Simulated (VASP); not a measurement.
Write the native input for VASP 6.6.1 that does the following.

- Task: relaxation of cell and atoms
- Functional: PBEsol
- Potentials or basis: VASP PAW PBE potentials, release 64 (Si)
- Cutoff: 600 eV
- k mesh: 12 × 12 × 6
- Occupations: gaussian, width 0.01 eV
- Spin: no spin polarisation
- Dipole correction: no
- Further INCAR settings: ALGO = Normal; EDIFF = 1e-07; IBRION = 2; EDIFFG = -0.001; NSW = 80; ISIF = 3

The structure of Si lies in POSCAR:

```
Si
1.0
    3.8248882972      0.0000000000      0.0000000000
   -1.9124441486      3.3124504320      0.0000000000
    0.0000000000      0.0000000000      6.3243006414
Si
4
Direct
    0.3333333333      0.6666666667      0.0629975433
    0.6666666667      0.3333333333      0.5629975433
    0.3333333333      0.6666666667      0.4370024567
    0.6666666667      0.3333333333      0.9370024567
```

These files were run (other wordings do the same):

INCAR

```
SYSTEM = Si
PREC = Accurate
ENCUT = 600
EDIFF = 1E-7
ISMEAR = 0
SIGMA = 0.01
LREAL = .False.
LASPH = .True.
NELM = 60
ALGO = Normal
ISIF = 3
LWAVE = .False.
LCHARG = .False.
GGA = PS
IBRION = 2
NSW = 80
EDIFFG = -0.001
```

KPOINTS

```
Automatic mesh
0
Gamma
  12 12 6
  0 0 0
```

Potentials or basis: VASP PAW PBE potentials, release 64 (Si).

The run is started by

```sh
$ cat potpaw_PBE.64/Si/POTCAR > POTCAR
$ mpirun -np 1 vasp_std > vasp.out
```

It gave:

```
Relaxed volume                         : 20.06 Å³/atom
Relaxed cell                           : a = 3.826 Å, b = 3.826 Å, c = 6.327 Å, α = 90.00°, β = 90.00°, γ = 120.00°
Space group after relaxing (to 0.05 Å) : P6_3/mmc (No. 194)
Energy gained by relaxing              : 0.0 meV/atom
Ionic steps                            : 4
Pressure after relaxing                : 0.0 GPa
Band gap on the k mesh                 : 0.29 eV, indirect (least direct gap 0.97 eV)
```

Caveat: the PAW data sets were made with another functional, which shifts forces and pressure a little.

Wall time 2.6 min on 1 thread of AMD EPYC 9R14 (Zen 4) (shared host), peak memory 0.22 GiB.
